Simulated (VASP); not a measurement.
# MgTl (Pm-3m) in VASP: notebook, part 2 of 2

VASP 6.6.1. Earlier steps stand in the parts before.

## (4) Electric field gradients, PBEsol (volume scaled by 0.85, PAW files)

File INCAR:

```
PREC     = Accurate       # precision mode
ENCUT    = 520            # plane-wave cutoff, eV
EDIFF    = 1E-8           # SCF threshold, eV
ISMEAR   = -1             # smearing method
SIGMA    = 0.05           # smearing width, eV
LREAL    = False          # projectors in reciprocal space
LASPH    = True           # aspherical terms in the spheres
NELM     = 100            # most SCF steps
ALGO     = Normal         # electronic algorithm
ISIF     = 2              # what is computed and relaxed
LWAVE    = False          # write WAVECAR
LCHARG   = False          # write CHGCAR
GGA      = PS             # functional
LEFG     = True         
NBANDS   = 14             # bands
```

File KPOINTS:

```
Automatic mesh
0
Gamma
  10 10 10
```

File POSCAR:

```
MgTl
1.0
    3.4366891645      0.0000000000      0.0000000000
    0.0000000000      3.4366891645      0.0000000000
    0.0000000000      0.0000000000      3.4366891645
Mg Tl
1 1
Direct
    0.0000000000      0.0000000000      0.0000000000
    0.5000000000      0.5000000000      0.5000000000
```

Potentials or basis: VASP PAW PBE potentials, release 64 (Mg, Tl_d).

Run with:

```
cat potpaw_PBE.64/Mg/POTCAR potpaw_PBE.64/Tl_d/POTCAR > POTCAR
mpirun -np 1 vasp_std > vasp.out
```

OUTCAR:

```text
PREC = Accurate
   ENCUT = 520
   EDIFF = 1E-8
   ISMEAR = -1
   LREAL = False
   LASPH = True
   NELM = 100
   ISIF = 2
   GGA = PS

 ion  position               nearest neighbor table
   1  0.000  0.000  0.000-   2 2.98   2 2.98   2 2.98   2 2.98   2 2.98   2 2.98   2 2.98   2 2.98

   2  0.500  0.500  0.500-   1 2.98   1 2.98   1 2.98   1 2.98   1 2.98   1 2.98   1 2.98   1 2.98

  LATTYP: Found a simple cubic cell.
 ALAT       =     3.4366891645

  Lattice vectors:

 A1 = (   3.4366891645,   0.0000000000,   0.0000000000)
 A2 = (   0.0000000000,   3.4366891645,   0.0000000000)
 A3 = (   0.0000000000,   0.0000000000,   3.4366891645)

Analysis of symmetry for initial positions (statically):
=====================================================================
 Subroutine PRICEL returns:
 Original cell was already a primitive cell.

 Routine SETGRP: Setting up the symmetry group for a
 simple cubic supercell.

 Subroutine GETGRP returns: Found 48 space group operations
 (whereof 48 operations were pure point group operations)
 out of a pool of 48 trial point group operations.

The static configuration has the point symmetry O_h .

Analysis of symmetry for dynamics (positions and initial velocities):
=====================================================================
 Subroutine PRICEL returns:
 Original cell was already a primitive cell.

 Routine SETGRP: Setting up the symmetry group for a
 simple cubic supercell.

 Subroutine GETGRP returns: Found 48 space group operations
 (whereof 48 operations were pure point group operations)
 out of a pool of 48 trial point group operations.

[... 168 lines left out ...]
     11      12.6923      0.00000
     12      12.6923      0.00000
     13      21.9343      0.00000
     14      21.9343      0.00000
[... 377 lines left out ...]
      1      -4.9902      2.00000
      2      -4.7994      2.00000
      3      -4.7061      2.00000
      4      -4.6900      2.00000
      5      -4.5562      2.00000
      6      -2.1276      2.00000
      7       4.3563      2.00000
      8       9.4627      0.00000
      9       9.7301      0.00000
     10      13.7991      0.00000
     11      15.1895      0.00000
     12      15.4442      0.00000
     13      16.5970      0.00000
     14      19.1646      0.00000

 [... further k-points ...]
[... 5 lines left out ...]
  --------------------------------------------------------------------------------------
  -------------------------------------------------------------------------------------
  Total        2.2243336      2.2243336      2.2243336     -0.0000000     -0.0000000      0.0000000
  in kB       87.7990359     87.7990359     87.7990359     -0.0000000     -0.0000000      0.0000000
  external PRESSURE =      87.7990359 kB  Pullay stress =       0.0000000 kB

 VOLUME and BASIS-vectors are now :
 -----------------------------------------------------------------------------
  energy-cutoff  :      520.00
  volume of cell :       40.59
      direct lattice vectors                 reciprocal lattice vectors
     3.436689165  0.000000000  0.000000000     0.290977727  0.000000000  0.000000000
     0.000000000  3.436689165  0.000000000     0.000000000  0.290977727  0.000000000
     0.000000000  0.000000000  3.436689165     0.000000000  0.000000000  0.290977727

 POSITION                                       TOTAL-FORCE (eV/Angst)
 -----------------------------------------------------------------------------------
      0.00000      0.00000      0.00000         0.000000      0.000000      0.000000
      1.71834      1.71834      1.71834         0.000000      0.000000      0.000000
 -----------------------------------------------------------------------------------
    total drift:                                0.000000      0.000000      0.000000

  FREE ENERGIE OF THE ION-ELECTRON SYSTEM (eV)
  ---------------------------------------------------
  free  energy   TOTEN  =        -4.3780591725 eV

  energy  without entropy=       -4.3737985675  energy(sigma->0) =       -4.37592887

 Electric field gradients (V/A^2)
---------------------------------------------------------------------
 ion       V_xx      V_yy      V_zz      V_xy      V_xz      V_yz
---------------------------------------------------------------------
   1       0.000     0.000    -0.000     0.000    -0.000     0.000
   2       0.000     0.000     0.000    -0.000    -0.000     0.000
---------------------------------------------------------------------

 Electric field gradients after diagonalization (V/A^2)
 (convention: |V_zz| > |V_xx| > |V_yy|)
----------------------------------------------------------------------
 ion       V_xx      V_yy      V_zz     asymmetry (V_yy - V_xx)/ V_zz
----------------------------------------------------------------------
   1      -0.000     0.000     0.000       1.204
   2       0.000     0.000     0.000      -0.045
----------------------------------------------------------------------

           NMR quadrupolar parameters

 Cq : quadrupolar parameter    Cq=e*Q*V_zz/h
 eta: asymmetry parameters     (V_yy - V_xx)/ V_zz
 Q  : nuclear electric quadrupole moment in mb (millibarn)
----------------------------------------------------------------------
 ion       Cq(MHz)       eta       Q (mb)
----------------------------------------------------------------------
   1       0.000       1.204       1.000
   2       0.000      -0.045       1.000
----------------------------------------------------------------------
```

Run time: 12 s. Hardware: 1 thread of Intel Xeon 6975P-C (Granite Rapids), shared host; peak memory 0.18 GiB.

What came out:

| Quantity | Value |
| --- | --- |
| Free energy | -4.3781 eV |
| Pressure | 8.8 GPa |
| Band gap on the k mesh | none (metal or under the smearing width) |

Electric field gradients, principal values (V/Å²):
| atom | Vxx | Vyy | Vzz |
| --- | --- | --- | --- |
| 1 Mg | 0.000 | 0.000 | 0.000 |
| 2 Tl | 0.000 | 0.000 | 0.000 |

Caveat: the PAW data sets were made with another functional, which shifts forces and pressure a little.

## (5) Electric field gradients, PBEsol (volume scaled by 1, PAW files)

File INCAR:

```
SYSTEM = MgTl
ALGO = Normal
EDIFF = 1E-8
ENCUT = 520
GGA = PS
ISIF = 2
ISMEAR = -1
LASPH = .True.
LCHARG = .False.
LEFG = .True.
LREAL = .False.
LWAVE = .False.
NBANDS = 14
NELM = 80
PREC = Accurate
SIGMA = 0.05
```

File KPOINTS:

```
k-points
0
Gamma
  10 10 10
  0 0 0
```

File POSCAR:

```
MgTl
1.0
    3.6280000000      0.0000000000      0.0000000000
    0.0000000000      3.6280000000      0.0000000000
    0.0000000000      0.0000000000      3.6280000000
Mg Tl
1 1
Direct
    0.0000000000      0.0000000000      0.0000000000
    0.5000000000      0.5000000000      0.5000000000
```

Potentials or basis: VASP PAW PBE potentials, release 64 (Mg, Tl_d).

Run with:

```
cat potpaw_PBE.64/Mg/POTCAR potpaw_PBE.64/Tl_d/POTCAR > POTCAR
mpirun -np 1 vasp_std > vasp.out
```

OUTCAR:

```text
SYSTEM = MgTl
   EDIFF = 1E-8
   ENCUT = 520
   GGA = PS
   ISIF = 2
   ISMEAR = -1
   LASPH = .True.
   LREAL = .False.
   NELM = 80
   PREC = Accurate

 ion  position               nearest neighbor table
   1  0.000  0.000  0.000-   2 3.14   2 3.14   2 3.14   2 3.14   2 3.14   2 3.14   2 3.14   2 3.14

   2  0.500  0.500  0.500-   1 3.14   1 3.14   1 3.14   1 3.14   1 3.14   1 3.14   1 3.14   1 3.14

  LATTYP: Found a simple cubic cell.
 ALAT       =     3.6280000000

  Lattice vectors:

 A1 = (   3.6280000000,   0.0000000000,   0.0000000000)
 A2 = (   0.0000000000,   3.6280000000,   0.0000000000)
 A3 = (   0.0000000000,   0.0000000000,   3.6280000000)

Analysis of symmetry for initial positions (statically):
=====================================================================
 Subroutine PRICEL returns:
 Original cell was already a primitive cell.

 Routine SETGRP: Setting up the symmetry group for a
 simple cubic supercell.

 Subroutine GETGRP returns: Found 48 space group operations
 (whereof 48 operations were pure point group operations)
 out of a pool of 48 trial point group operations.

The static configuration has the point symmetry O_h .

Analysis of symmetry for dynamics (positions and initial velocities):
=====================================================================
 Subroutine PRICEL returns:
 Original cell was already a primitive cell.

 Routine SETGRP: Setting up the symmetry group for a
 simple cubic supercell.

 Subroutine GETGRP returns: Found 48 space group operations
 (whereof 48 operations were pure point group operations)
 out of a pool of 48 trial point group operations.

The dynamic configuration has the point symmetry O_h .

[... 168 lines left out ...]
     13      19.2081      0.00000
     14      19.2081      0.00000
[... 377 lines left out ...]
      1      -6.1749      2.00000
      2      -6.0314      2.00000
      3      -5.9925      2.00000
      4      -5.9847      2.00000
      5      -5.8991      2.00000
      6      -2.8440      2.00000
      7       3.0106      2.00000
      8       7.4978      0.00000
      9       7.9632      0.00000
     10      11.9267      0.00000
     11      12.4839      0.00000
     12      12.8163      0.00000
     13      14.0663      0.00000
     14      16.3196      0.00000

 [... further k-points ...]
[... 5 lines left out ...]
  --------------------------------------------------------------------------------------
  -------------------------------------------------------------------------------------
  Total       -0.1266572     -0.1266572     -0.1266572     -0.0000000      0.0000000     -0.0000000
  in kB       -4.2495082     -4.2495082     -4.2495082     -0.0000000      0.0000000     -0.0000000
  external PRESSURE =      -4.2495082 kB  Pullay stress =       0.0000000 kB

 VOLUME and BASIS-vectors are now :
 -----------------------------------------------------------------------------
  energy-cutoff  :      520.00
  volume of cell :       47.75
      direct lattice vectors                 reciprocal lattice vectors
     3.628000000  0.000000000  0.000000000     0.275633958  0.000000000  0.000000000
     0.000000000  3.628000000  0.000000000     0.000000000  0.275633958  0.000000000
     0.000000000  0.000000000  3.628000000     0.000000000  0.000000000  0.275633958

 POSITION                                       TOTAL-FORCE (eV/Angst)
 -----------------------------------------------------------------------------------
      0.00000      0.00000      0.00000         0.000000      0.000000      0.000000
      1.81400      1.81400      1.81400         0.000000      0.000000      0.000000
 -----------------------------------------------------------------------------------
    total drift:                                0.000000      0.000000      0.000000

  FREE ENERGIE OF THE ION-ELECTRON SYSTEM (eV)
  ---------------------------------------------------
  free  energy   TOTEN  =        -4.5363090348 eV

  energy  without entropy=       -4.5296745205  energy(sigma->0) =       -4.53299178

 Electric field gradients (V/A^2)
---------------------------------------------------------------------
 ion       V_xx      V_yy      V_zz      V_xy      V_xz      V_yz
---------------------------------------------------------------------
   1       0.000     0.000    -0.000    -0.000     0.000     0.000
   2      -0.000    -0.000     0.000    -0.000     0.000     0.000
---------------------------------------------------------------------

 Electric field gradients after diagonalization (V/A^2)
 (convention: |V_zz| > |V_xx| > |V_yy|)
----------------------------------------------------------------------
 ion       V_xx      V_yy      V_zz     asymmetry (V_yy - V_xx)/ V_zz
----------------------------------------------------------------------
   1       0.000     0.000    -0.000       0.202
   2      -0.000     0.000    -0.000      -1.712
----------------------------------------------------------------------

           NMR quadrupolar parameters

 Cq : quadrupolar parameter    Cq=e*Q*V_zz/h
 eta: asymmetry parameters     (V_yy - V_xx)/ V_zz
 Q  : nuclear electric quadrupole moment in mb (millibarn)
----------------------------------------------------------------------
 ion       Cq(MHz)       eta       Q (mb)
----------------------------------------------------------------------
   1      -0.000       0.202       1.000
   2      -0.000      -1.712       1.000
----------------------------------------------------------------------
```

OSZICAR:

```text
N       E                     dE             d eps       ncg     rms          rms(c)
DAV:   1     0.530095998908E+02    0.53010E+02   -0.72332E+03  1680   0.903E+02
DAV:   2    -0.366780834147E+01   -0.56677E+02   -0.54494E+02  1844   0.192E+02
DAV:   3    -0.463746083724E+01   -0.96965E+00   -0.96770E+00  1970   0.217E+01
DAV:   4    -0.464287515989E+01   -0.54143E-02   -0.54140E-02  1916   0.182E+00
DAV:   5    -0.464295359031E+01   -0.78430E-04   -0.78431E-04  2036   0.209E-01    0.257E+00
DAV:   6    -0.456764077693E+01    0.75313E-01   -0.70487E-02  1808   0.226E+00    0.174E+00
DAV:   7    -0.453813087478E+01    0.29510E-01   -0.34479E-02  1844   0.154E+00    0.675E-01
DAV:   8    -0.453635279604E+01    0.17781E-02   -0.31030E-03  1952   0.370E-01    0.554E-02
DAV:   9    -0.453631125268E+01    0.41543E-04   -0.22377E-04  1862   0.888E-02    0.233E-02
DAV:  10    -0.453630879192E+01    0.24608E-05   -0.58415E-06  2066   0.169E-02    0.482E-03
DAV:  11    -0.453630900367E+01   -0.21175E-06   -0.31957E-07  1918   0.409E-03    0.112E-03
DAV:  12    -0.453630903466E+01   -0.30994E-07   -0.69397E-08  1970   0.211E-03    0.258E-04
DAV:  13    -0.453630903481E+01   -0.14757E-09   -0.98564E-10  1204   0.205E-04
   1 F= -.45363090E+01 E0= -.45329918E+01  d E =-.663451E-02
```

stdout:

```text
POSCAR found type information on POSCAR MgTl
 POSCAR found :  2 types and       2 ions
 scaLAPACK will be used
 -----------------------------------------------------------------------------
|                                                                             |
|                                                                             |
|     You enforced a specific xc type in the INCAR file but a different       |
|     I HOPE YOU KNOW WHAT YOU ARE DOING!                                     |
|                                                                             |
 -----------------------------------------------------------------------------

 LDA part: xc-table for (Slater+PW92), standard interpolation
 POSCAR, INCAR and KPOINTS ok, starting setup
 FFT: planning ... GRIDC
 FFT: planning ... GRID_SOFT
 FFT: planning ... GRID
 WAVECAR not read
 entering main loop
ion   1

ion   2
```

It took 13 s on 1 thread of Intel Xeon 6975P-C (Granite Rapids), shared host; peak memory 0.18 GiB.

What came out:

```
Free energy            : -4.5363 eV
Pressure               : -0.4 GPa
Band gap on the k mesh : none (metal or under the smearing width)
```

Electric field gradients, principal values (V/Å²):
| atom | Vxx | Vyy | Vzz |
| --- | --- | --- | --- |
| 1 Mg | 0.000 | 0.000 | 0.000 |
| 2 Tl | 0.000 | 0.000 | 0.000 |

Caveat: the PAW data sets were made with another functional, which shifts forces and pressure a little.

## (6) The runs side by side

```tsv
cell	gap on the mesh (eV)	pressure (GPa)
volume scaled by 0.55, PAW files	none	97.2
volume scaled by 0.7, PAW files	none	32.1
volume scaled by 0.85, PAW files	none	8.8
volume scaled by 1, PAW files	none	-0.4
```

Alike in all rows: task electric field gradients; level PBEsol; potentials or basis VASP PAW PBE potentials, release 64 (Mg, Tl_d); no spin polarisation; k mesh 10 × 10 × 10; cutoff (eV) 520; smearing fermi-dirac 0.05 eV.

Caveats: so large a pressure means that the cell lies far from this level's equilibrium, or that cutoff or potentials fall short (some runs); the potentials were made for another functional, which shifts forces and pressure (some runs); the PAW data sets were made with another functional, which shifts forces and pressure a little (some runs); the cell as given lies far from equilibrium (some runs).

Total energies depend on the potentials used, so only differences within one code and one set of settings carry meaning.
